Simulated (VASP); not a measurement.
# Bi2Te2Pb2S3 (P-3m1) in VASP: notebook, part 2 of 2

VASP 6.6.1.

## 3. Single point, PBE

This run uses another cell than the first one, of 29.56 Å³/atom.

INCAR

```
SYSTEM = Bi2Te2Pb2S3
  PREC = Accurate
  ENCUT = 520
  EDIFF = 1E-6
  ISMEAR = 0
  SIGMA = 0.01
  LREAL = .False.
  LASPH = .True.
  NELM = 100
  ALGO = Normal
  ISIF = 2
  LWAVE = .False.
  LCHARG = .False.
  GGA = PE
  NBANDS = 54
  LUSENCCL = .False.
```

KPOINTS

```
regular mesh
0
Gamma
  6 6 2
  0 0 0
```

POSCAR

```
Bi2Te2Pb2S3
1.0
    4.2578800000      0.0000000000      0.0000000000
   -2.1289400000      3.6874322463      0.0000000000
    0.0000000000      0.0000000000     16.9431000000
Bi Te Pb S
2 2 2 3
Direct
    0.0000000000      0.0000000000      0.1952789697
    0.0000000000      0.0000000000      0.8047210303
    0.3333333333      0.6666666667      0.9104725377
    0.6666666667      0.3333333333      0.0895274623
    0.3333333333      0.6666666667      0.6011004000
    0.6666666667      0.3333333333      0.3988996000
    0.3333333333      0.6666666667      0.2989432599
    0.6666666667      0.3333333333      0.7010567401
    0.0000000000      0.0000000000      0.5000000000
```

Potentials or basis: VASP PAW PBE potentials, release 64 (Bi_d, Te, Pb_d, S).

The run is started by

```
> cat potpaw_PBE.64/Bi_d/POTCAR potpaw_PBE.64/Te/POTCAR potpaw_PBE.64/Pb_d/POTCAR potpaw_PBE.64/S/POTCAR > POTCAR
> mpirun -np 1 vasp_std > vasp.out
```

OUTCAR:

```text
SYSTEM = Bi2Te2Pb2S3
   PREC = Accurate
   ENCUT = 520
   EDIFF = 1E-6
   ISMEAR = 0
   LREAL = .False.
   LASPH = .True.
   NELM = 100
   ISIF = 2
   GGA = PE

 ion  position               nearest neighbor table
   1  0.000  0.000  0.195-   7 3.02   7 3.02   7 3.02   4 3.04   4 3.04   4 3.04
   2  0.000  0.000  0.805-   8 3.02   8 3.02   8 3.02   3 3.04   3 3.04   3 3.04
   3  0.333  0.667  0.910-   2 3.04   2 3.04   2 3.04
   4  0.667  0.333  0.090-   1 3.04   1 3.04   1 3.04
   5  0.333  0.667  0.601-   8 2.99   8 2.99   8 2.99   9 3.00   9 3.00   9 3.00
[... 1005 lines left out ...]
  in kB        8.8007726      8.8007726      9.9566258     -0.0000000      0.0000000      0.0000000
  external PRESSURE =       9.1860570 kB  Pullay stress =       0.0000000 kB

 VOLUME and BASIS-vectors are now :
 -----------------------------------------------------------------------------
  energy-cutoff  :      520.00
  volume of cell :      266.02
      direct lattice vectors                 reciprocal lattice vectors
     4.257880000  0.000000000  0.000000000     0.234858662  0.135595712 -0.000000000
    -2.128940000  3.687432246  0.000000000     0.000000000  0.271191424  0.000000000
     0.000000000  0.000000000 16.943100000     0.000000000 -0.000000000  0.059021076

 POSITION                                       TOTAL-FORCE (eV/Angst)
 -----------------------------------------------------------------------------------
      0.00000      0.00000      3.30863         0.000000     -0.000000      0.011954
      0.00000      0.00000     13.63447         0.000000     -0.000000     -0.011954
     -0.00000      2.45829     15.42623        -0.000000      0.000000      0.011228
      2.12894      1.22914      1.51687         0.000000      0.000000     -0.011228
     -0.00000      2.45829     10.18450         0.000000     -0.000000      0.001076
      2.12894      1.22914      6.75860        -0.000000      0.000000     -0.001076
     -0.00000      2.45829      5.06503         0.000000      0.000000      0.000431
      2.12894      1.22914     11.87807        -0.000000     -0.000000     -0.000431
      0.00000      0.00000      8.47155         0.000000      0.000000      0.000000
 -----------------------------------------------------------------------------------
    total drift:                                0.000000     -0.000000      0.000000

  FREE ENERGIE OF THE ION-ELECTRON SYSTEM (eV)
  ---------------------------------------------------
  free  energy   TOTEN  =       -37.1412182081 eV

  energy  without entropy=      -37.1412182081  energy(sigma->0) =      -37.14121821
```

Run time: 91 s. Hardware: 1 × NVIDIA H100 80GB with 1 thread of AMD EPYC 7R13 (Zen 3), shared host; peak memory 1.5 GiB.

What came out:

```yaml
Free_energy: -37.1412 eV
Pressure: 0.9 GPa
Largest_force: 0.012 eV/Å
Band_gap_on_the_k_mesh: 0.38 eV
```

Forces on the atoms (eV/Å):
```
Bi   0.000  0.000  0.012
Bi   0.000  0.000 -0.012
Te   0.000  0.000  0.011
Te   0.000  0.000 -0.011
Pb   0.000  0.000  0.001
Pb   0.000  0.000 -0.001
S    0.000  0.000  0.000
S    0.000  0.000  0.000
S    0.000  0.000  0.000
```

Caveat: spin-orbit coupling is left out, which moves the levels of the heavy elements; this functional lacks dispersion, which binds layers or chains, so the pressure and a relaxed spacing across them are unreliable. A k mesh can miss the band edges.

## 4. Single point, PBE (uniaxial z strain +4.0%)

INCAR

```
  PREC = Accurate
  ENCUT = 520
  EDIFF = 1E-6
  ISMEAR = 0
  SIGMA = 0.01
  LREAL = False
  LASPH = True
  NELM = 80
  ALGO = Normal
  ISIF = 2
  LWAVE = False
  LCHARG = False
  GGA = PE
  NBANDS = 54
  LUSENCCL = False
```

KPOINTS

```
Automatic mesh
0
Gamma
  6 6 2
```

POSCAR

```
Bi2Te2Pb2S3
1.0
    4.2578800000      0.0000000000      0.0000000000
   -2.1289400000      3.6874322463      0.0000000000
    0.0000000000      0.0000000000     17.6208240000
Bi Te Pb S
2 2 2 3
Direct
    0.0000000000      0.0000000000      0.2031128066
    0.0000000000      0.0000000000      0.7968871934
    0.3333333333      0.6666666667      0.8988442769
    0.6666666667      0.3333333333      0.1011557231
    0.3333333333      0.6666666667      0.5985722340
    0.6666666667      0.3333333333      0.4014277660
    0.3333333333      0.6666666667      0.3041981976
    0.6666666667      0.3333333333      0.6958018024
    0.0000000000      0.0000000000      0.5000000000
```

The run is started by

```
> cat potpaw_PBE.64/Bi_d/POTCAR potpaw_PBE.64/Te/POTCAR potpaw_PBE.64/Pb_d/POTCAR potpaw_PBE.64/S/POTCAR > POTCAR
> mpirun -np 1 vasp_std > vasp.out
```

Wall time 86 s (1 × NVIDIA H100 80GB with 1 thread of AMD EPYC 7R13 (Zen 3), shared host); peak memory 1.5 GiB.

It converged, with:

| Quantity | Value |
| --- | --- |
| Free energy | -37.1710 eV |
| Pressure | 0.2 GPa |
| Largest force | 0.010 eV/Å |
| Band gap on the k mesh | 0.65 eV |

Forces in eV/Å, atoms in the order of the input:
```
Bi   0.000  0.000  0.010
Bi   0.000  0.000 -0.010
Te   0.000  0.000  0.009
Te   0.000  0.000 -0.009
Pb   0.000  0.000 -0.003
Pb   0.000  0.000  0.003
S    0.000  0.000  0.001
S    0.000  0.000 -0.001
S    0.000  0.000  0.000
```

Stress tensor (GPa, compression positive):
```
0.31 0.00 0.00
0.00 0.31 0.00
0.00 0.00 0.01
```

Levels at points of the mesh, in eV from the valence-band top:
| k point | band 40 | band 41 | band 42 | band 43 | band 44 | band 45 | band 46 | band 47 | band 48 | band 49 |
| --- | --- | --- | --- | --- | --- | --- | --- | --- | --- | --- |
| (0.00, 0.00, 0.00) | -0.69 | -0.69 | -0.61 | -0.61 | 0.00 | 0.65 | 1.42 | 1.78 | 1.78 | 2.01 |
| (0.50, 0.00, 0.00) | -1.29 | -1.28 | -1.18 | -1.10 | -0.47 | 1.29 | 1.90 | 2.04 | 2.40 | 2.61 |
| (0.00, 0.00, 0.50) | -0.68 | -0.62 | -0.62 | -0.36 | -0.31 | 0.85 | 1.27 | 1.87 | 1.87 | 1.91 |
| (0.50, 0.00, 0.50) | -1.46 | -1.40 | -1.24 | -1.07 | -0.37 | 1.10 | 2.14 | 2.22 | 2.37 | 2.66 |

Caveat: the cell differs from its parent crystal (uniaxial z strain +4.0%); spin-orbit coupling is left out, which moves the levels of the heavy elements; this functional lacks dispersion, which binds layers or chains, so the pressure and a relaxed spacing across them are unreliable. A k mesh can miss the band edges.

## 5. Single point, PBE (strain +4.0%)

INCAR

```
PREC = Accurate
ENCUT = 520
EDIFF = 1E-6
ISMEAR = 0
SIGMA = 0.01
LREAL = F
LASPH = T
NELM = 80
ALGO = Normal
ISIF = 2
LWAVE = F
LCHARG = F
GGA = PE
NBANDS = 54
LUSENCCL = F
```

KPOINTS is that of step 4.

POSCAR

```
Bi2Te2Pb2S3
1.0
    4.4281952000      0.0000000000      0.0000000000
   -2.2140976000      3.8349295361      0.0000000000
    0.0000000000      0.0000000000     17.6208240000
Bi Te Pb S
2 2 2 3
Direct
    0.0000000000      0.0000000000      0.2140491352
    0.0000000000      0.0000000000      0.7859508648
    0.3333333333      0.6666666667      0.8834817981
    0.6666666667      0.3333333333      0.1165182019
    0.3333333333      0.6666666667      0.5950433411
    0.6666666667      0.3333333333      0.4049566589
    0.3333333333      0.6666666667      0.3117237932
    0.6666666667      0.3333333333      0.6882762068
    0.0000000000      0.0000000000      0.5000000000
```

The run is started by

```
> cat potpaw_PBE.64/Bi_d/POTCAR potpaw_PBE.64/Te/POTCAR potpaw_PBE.64/Pb_d/POTCAR potpaw_PBE.64/S/POTCAR > POTCAR
> mpirun -np 1 vasp_std > vasp.out
```

Wall time 86 s (1 × NVIDIA H100 80GB with 1 thread of AMD EPYC 7R13 (Zen 3), shared host); peak memory 1.6 GiB.

Results (log left out):

- Free energy: -37.0096 eV
- Pressure: -1.7 GPa
- Largest force: 0.006 eV/Å
- Band gap on the k mesh: 0.59 eV (least direct gap 0.67 eV)

Forces in eV/Å, atoms in the order of the input:
```
Bi   0.000  0.000  0.006
Bi   0.000  0.000 -0.006
Te   0.000  0.000  0.006
Te   0.000  0.000 -0.006
Pb   0.000  0.000 -0.001
Pb   0.000  0.000  0.001
S    0.000  0.000  0.000
S    0.000  0.000  0.000
S    0.000  0.000  0.000
```

Stress tensor (GPa, compression positive):
```
-2.50  0.00  0.00
 0.00 -2.50  0.00
 0.00  0.00 -0.20
```

Levels at points of the mesh, in eV from the valence-band top:
```tsv
k point	band 40	band 41	band 42	band 43	band 44	band 45	band 46	band 47	band 48	band 49
(0.00, 0.00, 0.00)	-0.61	-0.57	-0.57	-0.46	-0.08	0.59	1.24	1.85	1.85	2.07
(0.50, 0.00, 0.00)	-1.04	-0.85	-0.81	-0.75	-0.10	1.56	2.15	2.69	2.72	3.00
(0.00, 0.00, 0.50)	-0.59	-0.59	-0.59	-0.31	-0.23	0.69	1.16	1.89	1.89	2.03
(0.50, 0.00, 0.50)	-1.09	-1.02	-0.77	-0.69	-0.08	1.40	2.34	2.60	2.93	3.13
```

Caveat: the cell differs from its parent crystal (strain +4.0%); spin-orbit coupling is left out, which moves the levels of the heavy elements; this functional lacks dispersion, which binds layers or chains, so the pressure and a relaxed spacing across them are unreliable.

## 6. The runs side by side

| cell | gap on the mesh (eV) | pressure (GPa) | largest force (eV/Å) |
| --- | --- | --- | --- |
| a = 4.215, b = 4.215, c = 16.943 Å, angles 90.0, 90.0, 120.0°, 9 atoms, atomic positions A | 0.36 | 1.8 | 0.01 |
| a = 4.258, b = 4.258, c = 16.943 Å, angles 90.0, 90.0, 120.0°, 9 atoms, atomic positions B | 0.38 | 0.9 | 0.01 |
| a = 4.258, b = 4.258, c = 17.621 Å, angles 90.0, 90.0, 120.0°, 9 atoms, atomic positions C | 0.65 | 0.2 | 0.01 |
| a = 4.428, b = 4.428, c = 17.621 Å, angles 90.0, 90.0, 120.0°, 9 atoms, atomic positions D | 0.59 | -1.7 | 0.01 |

Alike in all rows: task single point; level PBE; potentials or basis VASP PAW PBE potentials, release 64 (Bi_d, Te, Pb_d, S); no spin polarisation; k mesh 6 × 6 × 2; cutoff (eV) 520; smearing gaussian 0.01 eV.

Caveats: spin-orbit coupling is left out, which moves the levels of the heavy elements; this functional lacks dispersion, which binds layers or chains, so the pressure and a relaxed spacing across them are unreliable.

Absolute energies hang on the potentials; compare differences alone.
